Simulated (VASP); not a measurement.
# Cr, core levels, initial state: which settings are enough?

Cr, Im-3m (no. 229), 1 atom in the cell. LDA, core levels, initial state; PAW potentials Cr_pv (LDA set). VASP 6.6.1.

Wanted: core level below the reference within 0.02 eV.

POSCAR:
```
Cr
1.0
   -1.4844496776      1.4844496776      1.4844496776
    1.4844496776     -1.4844496776      1.4844496776
    1.4844496776      1.4844496776     -1.4844496776
Cr
1
Direct
    0.0000000000      0.0000000000      0.0000000000
```

The series start from ENCUT (eV): 400; k mesh: 18 × 18 × 18; EDIFF (eV): 1e-7; SIGMA (eV): 0.1; PREC: Accurate. Each series keeps the choices made before it, and each single choice may use up half of a tolerance.

## ENCUT (eV)

| ENCUT (eV) | Core level below the reference, largest deviation (eV) | SCF iterations | Time (s) |
|---|---|---|---|
| 300 | 0.024 | 15 | 4.5 |
| 350 | 0.023 | 15 | 4.7 |
| 400 | 0.021 | 13 | 8.8 |
| 500 | 0.001 | 13 | 11 |
| 550 | 0.001 | 13 | 11 |
| 700 (reference) | 0.000 | 14 | 13 |

Chosen: 500, the loosest value from which every tighter one stays within half of the tolerance.

## k mesh

| k mesh | Core level below the reference, largest deviation (eV) | SCF iterations | Time (s) |
|---|---|---|---|
| 8 × 8 × 8 | 0.230 | 13 | 2.5 |
| 10 × 10 × 10 | 0.031 | 13 | 3.4 |
| 12 × 12 × 12 | 0.073 | 14 | 4.9 |
| 15 × 15 × 15 | 0.038 | 13 | 7.2 |
| 18 × 18 × 18 | 0.009 | 13 | 11 |
| 22 × 22 × 22 | 0.022 | 13 | 17 |
| 25 × 25 × 25 (reference) | 0.000 | 13 | 24 |

Chosen: 25 × 25 × 25; the next looser run is off by more than half of the tolerance, so convergence isn't shown beyond this value.

## EDIFF (eV)

| EDIFF (eV) | Core level below the reference, largest deviation (eV) | SCF iterations | Time (s) |
|---|---|---|---|
| 0.0001 | 0.001 | 10 | 20 |
| 1e-5 | 0.001 | 11 | 22 |
| 1e-6 | 0.000 | 13 | 27 |
| 1e-7 | 0.000 | 13 | 24 |
| 1e-8 (reference) | 0.000 | 14 | 29 |

Chosen: 0.0001.

## SIGMA (eV)

| SIGMA (eV) | Core level below the reference, largest deviation (eV) | SCF iterations | Time (s) |
|---|---|---|---|
| 0.3 | 0.007 | 10 | 22 |
| 0.2 | 0.004 | 10 | 22 |
| 0.1 | 0.002 | 10 | 20 |
| 0.05 (reference) | 0.000 | 10 | 21 |

Chosen: 0.3.

These runs use the 25 × 25 × 25 mesh.

## PREC

| PREC | Core level below the reference, largest deviation (eV) | SCF iterations | Time (s) |
|---|---|---|---|
| Accurate | 0.000 | 10 | 22 |
| Normal | 0.000 | 10 | 8.2 |

Chosen: Normal, the fastest of those that stay within half of the tolerance.

## All choices together

| Input | Core level below the reference, largest deviation (eV) | Time (s) |
|---|---|---|
| defaults, on a 15 × 15 × 15 mesh (naive) | 0.078 | 1.5 |
| chosen settings | 0.005 | 8.2 |
| reference settings throughout | 0.000 | 33 |

The chosen settings stay within the tolerance of the reference run, but the reference itself isn't shown to be converged in: k mesh.

Values of the reference run: Core level below the reference: 558.6 eV below the Fermi level.

## The input

INCAR:
```
SYSTEM = Cr
GGA = CA ; PREC = Normal
ENCUT = 500 ; EDIFF = 1E-4
LREAL = .FALSE. ; LASPH = .TRUE.
ALGO = Normal ; NELM = 120
LWAVE = .FALSE. ; LCHARG = .FALSE.
ISMEAR = 1 ; SIGMA = 0.3
ISPIN = 2 ; MAGMOM = 3
LORBIT = 11 ; LMAXMIX = 4
ICORELEVEL = 1 ; KPAR = 2
```

KPOINTS:
```
Automatic mesh
0
Gamma
  25 25 25
  0 0 0
```

Commands:
```
cat potpaw_LDA.64/Cr_pv/POTCAR > POTCAR
mpirun -np 2 vasp_std > vasp.out
```

Limits: Levels are depths of Cr 2p below the Fermi level, elements in the POSCAR's order.

The chosen input took VASP 6.6.1 8.2 s on 2 cores (Intel Xeon 6975P-C (Granite Rapids)), a shared host.

## An input that fails: threshold far too loose

It runs to its end, but against the unchanged starting input it is off by 0.394 eV in the core level below the reference.

Changes against the starting input:
```
- EDIFF = 1e-07
+ EDIFF = 0.01
```
